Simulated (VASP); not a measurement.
# Li18Sb5PdS18 (a cell with a defect) in VASP: single point with PBEsol

Aim: the single point of Li18Sb5PdS18 (a cell with a defect) with PBEsol.

Everything below comes from runs of VASP 6.6.1. Logs are shortened: lines on timing, memory, paths and dates and some standing lists are left out, and cuts for length are marked.

### Step 1. The cell of the first run

The cell holds a defect, 42 atoms: a = 10.523 Å, b = 10.523 Å, c = 8.395 Å, α = 90.00°, β = 90.00°, γ = 120.00°.

### Step 2. Single point, PBEsol, collinear spin

INCAR reads:

```
  ALGO = Normal
  EDIFF = 1E-7
  ENCUT = 520
  GGA = PS
  ISIF = 2
  ISMEAR = 0
  ISPIN = 2
  LASPH = T
  LCHARG = F
  LMAXMIX = 4
  LORBIT = 11
  LREAL = Auto
  LWAVE = F
  MAGMOM = 0 0.01 0 0 0 0 0.01 0 0 0 0 0 0 0 0 0 0 0 0 0 0.01 0 0 0.3 0.1 0.01 0.01 0.01 0.1 0.01 0.01 0.1 0 0 0.01 0 0 0 0.01 0 0 0
  NBANDS = 130
  NELM = 150
  NUPDOWN = 1.0
  PREC = Accurate
  SIGMA = 0.01
```

KPOINTS reads:

```
Automatic mesh
0
Gamma
  1 1 1
  0.25 0.25 0.25
```

POSCAR reads:

```
Li18Sb5PdS18
1.0
   10.5225645285      0.0000000000      0.0000000000
   -5.2612822642      9.1128081946      0.0000000000
    0.0000000000      0.0000000000      8.3945621498
Li Sb Pd S
18 5 1 18
Direct
    0.3287434148      0.2523810692      0.3459005134
    0.6513527213      0.7277384672      0.1775390887
    0.9920539173      0.5903625836      0.0163300342
    0.2685051919      0.9325082582      0.1789764139
    0.3939582989      0.3987923983      0.0248237137
    0.7718479559      0.0963377585      0.3451451589
    0.0706530852      0.3319476375      0.1696319667
    0.6092173186      0.0022657765      0.0114239678
    0.9244959086      0.6595873177      0.3470650790
    0.3327024224      0.0618249447      0.8445165806
    0.6746810756      0.9516935431      0.6716177565
    1.0316191810      0.4137524981      0.5173788149
    0.0478959241      0.7267921037      0.6800298765
    0.5794661258      0.6167739592      0.5230151445
    0.9433334053      0.2793214819      0.8416745187
    0.2741355513      0.3256492950      0.6714078415
    0.3877559467     -0.0302905280      0.5156525777
    0.7225095447      0.6566329350      0.8480866036
   -0.0053779783     -0.0043975623      0.0697771369
    0.6670603435      0.3275969919      0.2413100548
   -0.0049468211     -0.0062638555      0.5697165667
    0.3326797791      0.6721862075      0.9063964300
    0.6638385608      0.3332320375      0.7323348002
    0.3306919339      0.6829844636      0.2846128144
    0.0837963919      0.5489445873      0.2709464972
    0.4267865496      0.1962624386      0.1070892253
    0.7573457214      0.8718456090      0.4331486027
    0.1278402586      0.8852634318      0.4396752552
    0.4158964490      0.5239777452      0.2897843624
    0.8066811918      0.2347978267      0.0943167788
    0.1034941369      0.2321749657      0.4330420656
    0.4937437863      0.9221181452      0.2751754333
    0.7615422581      0.5676243621      0.1100789356
    0.0942337610      0.5401576265      0.7726102886
    0.4260020558      0.2124956678      0.5941573692
    0.7589160490      0.8890575754      0.9290531548
    0.1039864011      0.8614416341      0.9449687759
    0.4604455367      0.5532618973      0.7868048532
    0.7891492077      0.2162901746      0.6050134502
    0.1324996869      0.2324956888      0.9300661437
    0.4461169107      0.9122125749      0.7739410189
    0.7821559992      0.5730265762      0.5984191164
```

Potentials or basis: VASP PAW PBE potentials, release 64 (Li_sv, Sb, Pd, S).

Launch:

```sh
$ cat potpaw_PBE.64/Li_sv/POTCAR potpaw_PBE.64/Sb/POTCAR potpaw_PBE.64/Pd/POTCAR potpaw_PBE.64/S/POTCAR > POTCAR
$ mpirun -np 1 vasp_std > vasp.out
```

OUTCAR:

```text
EDIFF = 1E-7
   ENCUT = 520
   GGA = PS
   ISIF = 2
   ISMEAR = 0
   ISPIN = 2
   LASPH = T
   LORBIT = 11
   LREAL = Auto
   NELM = 150
   NUPDOWN = 1.0
   PREC = Accurate

 ion  position               nearest neighbor table
   1  0.329  0.252  0.346-  31 2.39  35 2.45  26 2.46  29 2.57
   2  0.651  0.728  0.178-  29 2.51  27 2.54  33 2.54  36 2.57
   3  0.992  0.590  0.016-  33 2.45  25 2.47  34 2.49  37 2.55
   4  0.269  0.933  0.179-  37 2.47  26 2.49  28 2.55  32 2.56
   5  0.394  0.399  0.025-  26 2.42  38 2.45  29 2.54  40 2.54
   6  0.772  0.096  0.345-  27 2.41  39 2.48  30 2.48  32 2.63
[... 10 lines left out ...]
  17  0.388  0.970  0.516-  41 2.41  35 2.47  32 2.48  28 2.50
[... 11 lines left out ...]
  29  0.416  0.524  0.290-  24 2.26  14 2.46   2 2.51   5 2.54   1 2.57
  30  0.807  0.235  0.094-   8 2.39  20 2.46  15 2.47   6 2.48   7 2.51
[... 10 lines left out ...]
  41  0.446  0.912  0.774-  11 2.39  17 2.41  22 2.45  10 2.48   8 2.49
  42  0.782  0.573  0.598-  23 2.46  18 2.47  14 2.48   9 2.48  13 2.53

  LATTYP: Found a hexagonal cell.
 ALAT       =    10.5225645285
 C/A-ratio  =     0.7977677045

  Lattice vectors:

 A1 = (  10.5225645285,   0.0000000000,   0.0000000000)
 A2 = (  -5.2612822642,   9.1128081946,   0.0000000000)
 A3 = (   0.0000000000,   0.0000000000,   8.3945621498)

Analysis of symmetry for initial positions (statically):
=====================================================================
 Subroutine PRICEL returns:
 Original cell was already a primitive cell.

 Routine SETGRP: Setting up the symmetry group for a
 hexagonal supercell.

 Subroutine GETGRP returns: Found  1 space group operations
 (whereof  1 operations were pure point group operations)
 out of a pool of 24 trial point group operations.

The static configuration has the point symmetry C_1 .

Analysis of symmetry for dynamics (positions and initial velocities):
=====================================================================
 Subroutine PRICEL returns:
 Original cell was already a primitive cell.

 Routine SETGRP: Setting up the symmetry group for a
 hexagonal supercell.

 Subroutine GETGRP returns: Found  1 space group operations
 (whereof  1 operations were pure point group operations)
 out of a pool of 24 trial point group operations.

The dynamic configuration has the point symmetry C_1 .

Analysis of structural, dynamic, and magnetic symmetry:
=====================================================================
 Subroutine PRICEL returns:
 Original cell was already a primitive cell.

 Routine SETGRP: Setting up the symmetry group for a
 hexagonal supercell.

 Subroutine GETGRP returns: Found  1 space group operations
 (whereof  1 operations were pure point group operations)
 out of a pool of 24 trial point group operations.

The overall configuration has the point symmetry C_1 .

 Subroutine INISYM returns: Found  1 space group operations
 (whereof  1 operations are pure point group operations),
 and found     1 'primitive' translations

----------------------------------------------------------------------------------------

                                     Primitive cell

  volume of cell :     804.9555

  direct lattice vectors                    reciprocal lattice vectors
    10.522564529  0.000000000  0.000000000     0.095033867  0.054867829  0.000000000
    -5.261282264  9.112808195  0.000000000     0.000000000  0.109735658  0.000000000
     0.000000000  0.000000000  8.394562150     0.000000000  0.000000000  0.119124736

  length of vectors
    10.522564529 10.522564528  8.394562150     0.109735658  0.109735658  0.119124736

  position of ions in fractional coordinates (direct lattice)
     0.328743415  0.252381069  0.345900513
     0.651352721  0.727738467  0.177539089
     0.992053917  0.590362584  0.016330034
     0.268505192  0.932508258  0.178976414
     0.393958299  0.398792398  0.024823714
     0.771847956  0.096337758  0.345145159
[... 34 lines left out ...]
     0.446116911  0.912212575  0.773941019
     0.782155999  0.573026576  0.598419116

  ion indices of the primitive-cell ions
   primitive index   ion index
                 1           1
                 2           2
                 3           3
                 4           4
                 5           5
                 6           6
[... 34 lines left out ...]
                41          41
[... 41 lines left out ...]
   ions per type =              18   5   1  18
   NGX,Y,Z   is equivalent  to a cutoff of  12.64, 12.64, 12.67 a.u.
   NGXF,Y,Z  is equivalent  to a cutoff of  25.28, 25.28, 25.35 a.u.
 SYSTEM =  unknown system
   PREC   = accura    normal or accurate (medium, high low for compatibility)
   ISTART =      0    job   : 0-new  1-cont  2-samecut
   ICHARG =      2    charge: 1-file 2-atom 10-const
   ISPIN  =      2    spin polarized calculation?
   LNONCOLLINEAR =      F non collinear calculations
   LSORBIT =      F    spin-orbit coupling
   LASPH  =      T    aspherical Exc in radial PAW
   ENCUT  =  520.0 eV  38.22 Ry    6.18 a.u.  19.56 19.56 15.61*2*pi/ulx,y,z
   NELM   =    150;   NELMIN=  2; NELMDL= -5     # of ELM steps
   EDIFF  = 0.1E-06   stopping-criterion for ELM
   LREAL  =      T    real-space projection
   EDIFFG = 0.1E-05   stopping-criterion for IOM
   NSW    =      0    number of steps for IOM
   IBRION =     -1    ionic relax: 0-MD 1-quasi-New 2-CG
   NFREE  =      0    steps in history (QN), initial steepest desc. (CG)
   ISIF   =      2    stress and relaxation
   ISYM   =      2    0-nonsym 1-usesym 2-fastsym
   POTIM  = 0.5000    time-step for ionic-motion
   TEBEG  =    0.0;   TEEND  =   0.0 temperature during run
   PSTRESS=    0.0 pullay stress
   NELECT =     197.0000    total number of electrons
   NUPDOWN=       1.0000    fix difference up-down
   EMIN   =  10.00;   EMAX   =-10.00  energy-range for DOS
   EFERMI =   0.00;   METHOD = LEGACY
   ISMEAR =     0;   SIGMA  =   0.01  broadening in eV -4-tet -1-fermi 0-gaus
   EFERMI_NEDOS =   21; number of points for ismear=-14 and -15
   IALGO  =     38    algorithm
   IMIX   =      4    mixing-type and parameters
     AMIX     =   0.40;   BMIX     =  1.00
     AMIX_MAG =   1.60;   BMIX_MAG =  1.00
  volume/ion in A,a.u.               =      19.17       129.34
  Fermi-wavevector in a.u.,A,eV,Ry     =   1.024015  1.935108 14.267158  1.048607
  Thomas-Fermi vector in A             =   2.157779
   LORBIT       =     11    0 simple, 1 ext, 2 COOP (PROOUT), +10 PAW based schemes
   GGA     = PS    functional components
   LHFCALC =     F    Hartree Fock is set to
   AEXX    =    0.0000 exact exchange contribution
   IVDW    =     0    specifies the selected vdW correction
   LEPSILON=     F    determine dielectric tensor
   LRPA    =     F    only Hartree local field effects (RPA)
 spin polarized calculation
 Gauss-broadening in eV      SIGMA  =   0.01
  energy-cutoff  :      520.00
  volume of cell :      804.96
 maximum number of plane-waves:     21661
 NGX is ok and might be reduce to    80
   NGX = 39   NGY = 39   NGZ = 31

 number of electron     196.9999985 magnetization       1.0000019

 Free energy of the ion-electron system (eV)
  ---------------------------------------------------
  ext. energy  EPLUGINS =         0.00000000
  ---------------------------------------------------
  free energy    TOTEN  =      -181.12005928 eV

  energy without entropy =     -181.12005928  energy(sigma->0) =     -181.12005928

 E-fermi :   3.1430     XC(G=0):  -8.9527

 val. band max:        3.1042187602   @ k =  -0.2500   0.5000   0.2500
 cond. band min:       3.3311330885   @ k =   0.2500   0.2500   0.2500
 fundamental gap:      0.2269143282
 Fermi energy:         3.1895051891

 spin component 1

 k-point     1 :       0.2500    0.2500    0.2500
  band No.  band energies     occupation
      1     -41.4418      1.00000
      2     -41.3991      1.00000
      3     -41.2942      1.00000
      4     -41.2776      1.00000
      5     -41.2264      1.00000
      6     -41.2180      1.00000
[... 667 lines left out ...]
    109       6.1495      0.00000
    110       6.2155      0.00000
 Fermi energy:         3.1429878511

 spin component 2

 k-point     1 :       0.2500    0.2500    0.2500
  band No.  band energies     occupation
      1     -41.4395      1.00000
      2     -41.3979      1.00000
      3     -41.2922      1.00000
      4     -41.2736      1.00000
      5     -41.2262      1.00000
      6     -41.2153      1.00000
[... 667 lines left out ...]
    109       6.1603      0.00000
    110       6.2253      0.00000
 [bands above 110 left out]

------------------------ aborting loop because EDIFF is reached ----------------------------------------

  FORCE on cell =-STRESS in cart. coord.  units (eV):
  Direction    XX          YY          ZZ          XY          YZ          ZX
  --------------------------------------------------------------------------------------
  -------------------------------------------------------------------------------------
  Total       -3.1113406     -0.0000566     -1.8701232      1.0048299      0.1259228      0.0974819
  in kB       -6.1927886     -0.0001127     -3.7222791      2.0000057      0.2506358      0.1940272
  external PRESSURE =      -3.3050601 kB  Pullay stress =       0.0000000 kB

 VOLUME and BASIS-vectors are now :
 -----------------------------------------------------------------------------
  energy-cutoff  :      520.00
  volume of cell :      804.96
      direct lattice vectors                 reciprocal lattice vectors
    10.522564529  0.000000000  0.000000000     0.095033867  0.054867829  0.000000000
    -5.261282264  9.112808195  0.000000000     0.000000000  0.109735658  0.000000000
     0.000000000  0.000000000  8.394562150     0.000000000  0.000000000  0.119124736

 POSITION                                       TOTAL-FORCE (eV/Angst)
 -----------------------------------------------------------------------------------
      2.13138      2.29990      2.90368        -0.005419      0.000072     -0.016850
      3.02506      6.63174      1.49036        -0.011103     -0.004461     -0.006782
      7.33289      5.37986      0.13708        -0.016470      0.011464     -0.005553
     -2.08083      8.49777      1.50243         0.011282      0.004796      0.014414
      2.04729      3.63412      0.20838         0.001684     -0.016658      0.019960
      7.61496      0.87791      2.89734        -0.020849     -0.001175      0.015976
[... 34 lines left out ...]
     -0.10511      8.31282      6.49690         0.058899      0.011311      0.037673
      5.21543      5.22188      5.02347         0.032199      0.047155      0.012898
 -----------------------------------------------------------------------------------
    total drift:                                0.000842      0.011777     -0.008291

  FREE ENERGIE OF THE ION-ELECTRON SYSTEM (eV)
  ---------------------------------------------------
  free  energy   TOTEN  =      -181.1200592768 eV

  energy  without entropy=     -181.1200592768  energy(sigma->0) =     -181.12005928

 total charge

# of ion       s       p       d       tot
------------------------------------------
    1        2.019   0.058   0.000   2.077
    2        2.014   0.048   0.000   2.062
    3        2.017   0.055   0.000   2.072
    4        2.016   0.052   0.000   2.068
    5        2.018   0.056   0.000   2.074
    6        2.017   0.054   0.000   2.071
[... 34 lines left out ...]
   41        1.327   2.408   0.000   3.735
   42        1.329   2.390   0.000   3.719
--------------------------------------------------
tot         66.986  49.692   8.837 125.515

 magnetization (x)

# of ion       s       p       d       tot
------------------------------------------
    1        0.000   0.001   0.000   0.001
    2        0.000   0.001   0.000   0.001
    3       -0.000   0.000   0.000   0.000
    4        0.000   0.000   0.000   0.000
    5       -0.000   0.000   0.000  -0.000
    6        0.000   0.001   0.000   0.001
[... 34 lines left out ...]
   41       -0.000   0.000   0.000   0.000
   42        0.000   0.001   0.000   0.001
--------------------------------------------------
tot          0.020   0.405   0.274   0.699
```

Wall time 45 min (1 thread of Intel Xeon Platinum 8375C at 2.90GHz (Ice Lake), shared host); peak memory 1.6 GiB.

Results:

- Free energy: -181.1201 eV
- Largest force: 0.134 eV/Å
- Net moment: 1.00 μB per cell
- Site moments: Li +0.00, -0.00 (each value once); Sb +0.00, -0.00, +0.01 (each value once); Pd +0.31; S +0.11, +0.00, +0.01, +0.10, +0.03, +0.09 (each value once) μB
- Valence electrons inside the program's atomic spheres: Li 2.08, 2.06, 2.07 (each value once); Sb 2.35, 2.34 (each value once); Pd 9.58; S 3.70, 3.72, 3.67, 3.73, 3.68, 3.74 (each value once)

Forces in eV/Å, atoms in the order of the input:
```
Li  -0.005  0.000 -0.017
Li  -0.011 -0.004 -0.007
Li  -0.016  0.011 -0.006
Li   0.011  0.005  0.014
Li   0.002 -0.017  0.020
Li  -0.021 -0.001  0.016
Li   0.039 -0.036 -0.008
Li  -0.023 -0.016 -0.016
Li  -0.020  0.011 -0.009
Li   0.004  0.015 -0.011
Li  -0.002 -0.005 -0.010
Li   0.004 -0.006  0.000
Li  -0.007  0.003  0.013
Li  -0.007  0.007  0.016
Li  -0.012  0.010 -0.007
Li  -0.002  0.005  0.002
Li   0.001  0.012 -0.003
Li   0.000 -0.020 -0.003
Sb   0.001  0.035  0.064
Sb  -0.065  0.003  0.057
Sb   0.022  0.040  0.065
Sb  -0.005  0.018  0.042
Sb  -0.025 -0.007  0.056
Pd   0.029 -0.062 -0.041
S    0.039  0.033  0.061
S    0.002 -0.011 -0.046
S   -0.031 -0.037 -0.020
S   -0.012 -0.034 -0.130
S   -0.014  0.061 -0.038
S    0.022  0.003 -0.024
S    0.014  0.000  0.033
S   -0.012  0.039  0.051
S    0.032  0.010 -0.015
S   -0.052 -0.054 -0.003
S   -0.020 -0.016  0.070
S   -0.028 -0.008  0.075
S    0.026 -0.033 -0.126
S   -0.008 -0.028 -0.107
S    0.029 -0.015 -0.107
S    0.028  0.032  0.045
S    0.059  0.011  0.038
S    0.032  0.047  0.013
```

Caveat: the k points lie up to 0.37 Å⁻¹ apart; the cutoff is under 1.25 times the usual one of these potentials, so pressure, stress and relaxed cells hold a basis-set (Pulay) error; the PAW data sets were made with another functional, which shifts forces and pressure a little; spin-orbit coupling is left out, which moves the levels of the heavy elements; the total moment is fixed, so each spin has its own Fermi level and the state may be an excited one.
